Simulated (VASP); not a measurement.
# CdS (P6_3mc) in VASP: a series of runs

Runs on CdS. Level: LDA. Tasks: single point.

Everything below comes from runs of VASP 6.6.1. Logs are shortened: lines on timing, memory, paths and dates and some standing lists are left out, and cuts for length are marked.

**What was measured.**

“Isotope dependence of band-gap energy”, 2008, arxiv:0807.2152 quotes, for a bulk crystal of CdS: band gap 2.5809 ± 0.0002 eV.

How close the calculation comes is told below.

### Step 1. The cell of the first run

It takes space group P6_3mc (No. 186, hexagonal). The conventional cell has a = 4.074 Å, b = 4.074 Å, c = 6.637 Å, α = 90.00°, β = 90.00°, γ = 120.00°. Cd (site symmetry 3m) has 4 S at 2.49 to 2.50 Å within 3.3 Å. S (site symmetry 3m) has 4 Cd at 2.49 to 2.50 Å within 3.3 Å.

### Step 2. Single point, LDA

INCAR

```
SYSTEM = CdS
  PREC = Accurate
  ENCUT = 500
  EDIFF = 1E-6
  ISMEAR = 0
  SIGMA = 0.02
  LREAL = .FALSE.
  LASPH = .TRUE.
  NELM = 120
  ALGO = Normal
  ISIF = 2
  LWAVE = .FALSE.
  LCHARG = .FALSE.
  NBANDS = 26
  GGA_COMPAT = .FALSE.
```

KPOINTS

```
Automatic mesh
0
G
  6 6 4
  0 0 0
```

POSCAR

```
CdS
1.0
    4.0740851350      0.0000000000      0.0000000000
   -2.0370425675      3.5282612241      0.0000000000
    0.0000000000      0.0000000000      6.6370068216
Cd S
2 2
Direct
    0.3333333333      0.6666666667     -0.0005565979
    0.6666666667      0.3333333333      0.4994434021
    0.3333333333      0.6666666667      0.3755565979
    0.6666666667      0.3333333333      0.8755565979
```

Potentials or basis: VASP PAW LDA potentials, release 64 (Cd, S).

Command:

```console
cat potpaw_LDA.64/Cd/POTCAR potpaw_LDA.64/S/POTCAR > POTCAR
mpirun -np 1 vasp_std > vasp.out
```

OUTCAR:

```text
SYSTEM = CdS
   PREC = Accurate
   ENCUT = 500
   EDIFF = 1E-6
   ISMEAR = 0
   LREAL = .FALSE.
   LASPH = .TRUE.
   NELM = 120
   ISIF = 2

 ion  position               nearest neighbor table
   1  0.333  0.667  0.999-   4 2.49   4 2.49   4 2.49   3 2.50
   2  0.667  0.333  0.499-   3 2.49   3 2.49   3 2.49   4 2.50
   3  0.333  0.667  0.376-   2 2.49   2 2.49   2 2.49   1 2.50
   4  0.667  0.333  0.876-   1 2.49   1 2.49   1 2.49   2 2.50

  LATTYP: Found a hexagonal cell.
 ALAT       =     4.0740851350
 C/A-ratio  =     1.6290790697

  Lattice vectors:

 A1 = (   4.0740851350,   0.0000000000,   0.0000000000)
 A2 = (  -2.0370425675,   3.5282612241,   0.0000000000)
 A3 = (   0.0000000000,   0.0000000000,   6.6370068216)

Analysis of symmetry for initial positions (statically):
=====================================================================
 Subroutine PRICEL returns:
 Original cell was already a primitive cell.

 Routine SETGRP: Setting up the symmetry group for a
 hexagonal supercell.

 Subroutine GETGRP returns: Found 12 space group operations
 (whereof  6 operations were pure point group operations)
 out of a pool of 24 trial point group operations.

The static configuration has the point symmetry C_3v.
 The point group associated with its full space group is C_6v.

Analysis of symmetry for dynamics (positions and initial velocities):
=====================================================================
 Subroutine PRICEL returns:
 Original cell was already a primitive cell.

 Routine SETGRP: Setting up the symmetry group for a
 hexagonal supercell.

 Subroutine GETGRP returns: Found 12 space group operations
 (whereof  6 operations were pure point group operations)
 out of a pool of 24 trial point group operations.

The dynamic configuration has the point symmetry C_3v.
 The point group associated with its full space group is C_6v.

 Subroutine INISYM returns: Found 12 space group operations
 (whereof  6 operations are pure point group operations),
 and found     1 'primitive' translations

----------------------------------------------------------------------------------------

                                     Primitive cell

  volume of cell :      95.4032

  direct lattice vectors                    reciprocal lattice vectors
     4.074085135  0.000000000  0.000000000     0.245453879  0.141712863  0.000000000
    -2.037042567  3.528261224  0.000000000     0.000000000  0.283425726  0.000000000
     0.000000000  0.000000000  6.637006822     0.000000000  0.000000000  0.150670329
[... 85 lines left out ...]
   LREAL  =      F    real-space projection
   EDIFFG = 0.1E-04   stopping-criterion for IOM
   NSW    =      0    number of steps for IOM
   IBRION =     -1    ionic relax: 0-MD 1-quasi-New 2-CG
   NFREE  =      0    steps in history (QN), initial steepest desc. (CG)
   ISIF   =      2    stress and relaxation
   ISYM   =      2    0-nonsym 1-usesym 2-fastsym
   POTIM  = 0.5000    time-step for ionic-motion
   TEBEG  =    0.0;   TEEND  =   0.0 temperature during run
   PSTRESS=    0.0 pullay stress
   NELECT =      36.0000    total number of electrons
   NUPDOWN=      -1.0000    fix difference up-down
   EMIN   =  10.00;   EMAX   =-10.00  energy-range for DOS
   EFERMI =   0.00;   METHOD = LEGACY
   ISMEAR =     0;   SIGMA  =   0.02  broadening in eV -4-tet -1-fermi 0-gaus
   EFERMI_NEDOS =   21; number of points for ismear=-14 and -15
   IALGO  =     38    algorithm
   IMIX   =      4    mixing-type and parameters
     AMIX     =   0.40;   BMIX     =  1.00
     AMIX_MAG =   1.60;   BMIX_MAG =  1.00
  volume/ion in A,a.u.               =      23.85       160.95
  Fermi-wavevector in a.u.,A,eV,Ry     =   1.183009  2.235562 19.041486  1.399510
  Thomas-Fermi vector in A             =   2.319252
   LORBIT       =      0    0 simple, 1 ext, 2 COOP (PROOUT), +10 PAW based schemes
   GGA     = CA    functional components
   LHFCALC =     F    Hartree Fock is set to
   AEXX    =    0.0000 exact exchange contribution
   IVDW    =     0    specifies the selected vdW correction
   LEPSILON=     F    determine dielectric tensor
   LRPA    =     F    only Hartree local field effects (RPA)
 non-spin polarized calculation
 Gauss-broadening in eV      SIGMA  =   0.02
  energy-cutoff  :      500.00
  volume of cell :       95.40
 maximum number of plane-waves:      2442
 NGX is ok and might be reduce to    30
   NGX = 15   NGY = 15   NGZ = 25

 number of electron      36.0000012 magnetization

 Free energy of the ion-electron system (eV)
  ---------------------------------------------------
  ext. energy  EPLUGINS =         0.00000000
  ---------------------------------------------------
  free energy    TOTEN  =       -14.81448140 eV

  energy without entropy =      -14.81448140  energy(sigma->0) =      -14.81448140

 E-fermi :   1.5836     XC(G=0):  -9.7598

 val. band max:        1.4819084526   @ k =   0.0000   0.0000   0.0000
 cond. band min:       2.5373411437   @ k =   0.0000   0.0000   0.0000
 fundamental gap:      1.0554326912
 Fermi energy:         1.5836452417

 k-point     1 :       0.0000    0.0000    0.0000
  band No.  band energies     occupation
      1     -11.1326      2.00000
      2     -10.6440      2.00000
      3      -6.4382      2.00000
      4      -6.4273      2.00000
      5      -6.4273      2.00000
      6      -6.3335      2.00000
[... 598 lines left out ...]
     25      10.6475      0.00000
     26      10.6475      0.00000

------------------------ aborting loop because EDIFF is reached ----------------------------------------

  FORCE on cell =-STRESS in cart. coord.  units (eV):
  Direction    XX          YY          ZZ          XY          YZ          ZX
  --------------------------------------------------------------------------------------
  -------------------------------------------------------------------------------------
  Total        0.3233534      0.3233534      0.3266871      0.0000000      0.0000000      0.0000000
  in kB        5.4303132      5.4303132      5.4862988      0.0000000      0.0000000      0.0000000
  external PRESSURE =       5.4489751 kB  Pullay stress =       0.0000000 kB

 VOLUME and BASIS-vectors are now :
 -----------------------------------------------------------------------------
  energy-cutoff  :      500.00
  volume of cell :       95.40
      direct lattice vectors                 reciprocal lattice vectors
     4.074085135  0.000000000  0.000000000     0.245453879  0.141712863  0.000000000
    -2.037042567  3.528261224  0.000000000     0.000000000  0.283425726  0.000000000
     0.000000000  0.000000000  6.637006822     0.000000000  0.000000000  0.150670329

 POSITION                                       TOTAL-FORCE (eV/Angst)
 -----------------------------------------------------------------------------------
     -0.00000      2.35217      6.63331        -0.000000      0.000000      0.001008
      2.03704      1.17609      3.31481         0.000000     -0.000000      0.001008
     -0.00000      2.35217      2.49257         0.000000     -0.000000     -0.001008
      2.03704      1.17609      5.81108        -0.000000      0.000000     -0.001008
 -----------------------------------------------------------------------------------
    total drift:                               -0.000000      0.000000     -0.000109

  FREE ENERGIE OF THE ION-ELECTRON SYSTEM (eV)
  ---------------------------------------------------
  free  energy   TOTEN  =       -14.8144813996 eV

  energy  without entropy=      -14.8144813996  energy(sigma->0) =      -14.81448140
```

It took 88 s on 1 thread of Intel Xeon (Emerald Rapids), shared host; peak memory 0.19 GiB.

Results:

```yaml
Free_energy: -14.8145 eV
Pressure: 0.5 GPa
Band_gap_on_the_k_mesh: 1.06 eV
```

Levels at points of the mesh, in eV from the valence-band top:
| k point | band 16 | band 17 | band 18 | band 19 | band 20 | band 21 |
| --- | --- | --- | --- | --- | --- | --- |
| (0.00, 0.00, 0.00) | -0.06 | 0.00 | 0.00 | 1.06 | 2.63 | 6.28 |
| (0.50, 0.00, 0.00) | -2.07 | -1.46 | -0.84 | 3.62 | 3.66 | 4.87 |
| (0.00, 0.00, 0.50) | -0.44 | -0.44 | -0.44 | 2.73 | 2.73 | 6.02 |
| (0.50, 0.00, 0.50) | -1.49 | -1.47 | -1.47 | 3.26 | 3.26 | 5.22 |

### Step 3. Single point, LDA

This run uses another cell than the first one, of 25.12 Å³/atom.

INCAR

```
ALGO = Normal
EDIFF = 1E-6
ENCUT = 500
GGA = CA
GGA_COMPAT = False
ISIF = 2
ISMEAR = 0
LASPH = True
LCHARG = False
LREAL = False
LWAVE = False
NBANDS = 26
NELM = 120
PREC = Accurate
SIGMA = 0.1
```

KPOINTS

```
k-points
0
Gamma
  6 6 4
```

POSCAR

```
CdS
1.0
    4.1500000000      0.0000000000      0.0000000000
   -2.0750000000      3.5940054257      0.0000000000
    0.0000000000      0.0000000000      6.7370000000
Cd S
2 2
Direct
    0.3333333333      0.6666666667      0.0000000000
    0.6666666667      0.3333333333      0.5000000000
    0.3333333333      0.6666666667      0.3750000000
    0.6666666667      0.3333333333      0.8750000000
```

Potentials or basis: VASP PAW LDA potentials, release 64 (Cd, S).

Command:

```console
cat potpaw_LDA.64/Cd/POTCAR potpaw_LDA.64/S/POTCAR > POTCAR
mpirun -np 1 vasp_std > vasp.out
```

Wall time 56 s (1 thread of Intel Xeon 8481C, shared host); peak memory 0.19 GiB.

It converged, with:

| Property | Result |
| --- | --- |
| Free energy | -14.7782 eV |
| Pressure | -2.6 GPa |
| Largest force | 0.063 eV/Å |
| Band gap on the k mesh | 0.94 eV |

Forces in eV/Å, atoms in the order of the input:
```
Cd   0.000  0.000 -0.063
Cd   0.000  0.000 -0.063
S    0.000  0.000  0.063
S    0.000  0.000  0.063
```

Stress tensor (GPa, compression positive):
```
-2.78  0.00  0.00
 0.00 -2.78  0.00
 0.00  0.00 -2.20
```

Levels at points of the mesh, in eV from the valence-band top:
| k point | band 14 | band 15 | band 16 | band 17 | band 18 | band 19 | band 20 | band 21 | band 22 | band 23 |
| --- | --- | --- | --- | --- | --- | --- | --- | --- | --- | --- |
| (0.00, 0.00, 0.00) | -0.78 | -0.78 | -0.05 | 0.00 | 0.00 | 0.94 | 2.56 | 6.28 | 6.28 | 6.62 |
| (0.50, 0.00, 0.00) | -3.56 | -2.69 | -1.89 | -1.33 | -0.74 | 3.51 | 3.66 | 4.90 | 6.18 | 6.83 |
| (0.00, 0.00, 0.50) | -2.54 | -0.40 | -0.40 | -0.40 | -0.40 | 2.62 | 2.62 | 5.98 | 5.98 | 6.65 |
| (0.50, 0.00, 0.50) | -4.19 | -1.35 | -1.35 | -1.35 | -1.35 | 3.25 | 3.25 | 5.20 | 5.20 | 7.64 |

### Step 4. Comparison with measurements

Step 2. A measured gap of CdS is 2.5809 eV (quoted in “Isotope dependence of band-gap energy”, 2008, arxiv:0807.2152); the calculated 1.06 eV misses it by -1.53 eV. So large a miss can be the level of theory's own, or it may mean another phase, state or a wrong row. Spin-orbit coupling on Cd is left out. The value is that of LDA, without temperature or zero-point motion. Semilocal functionals fall short of measured gaps as a rule.
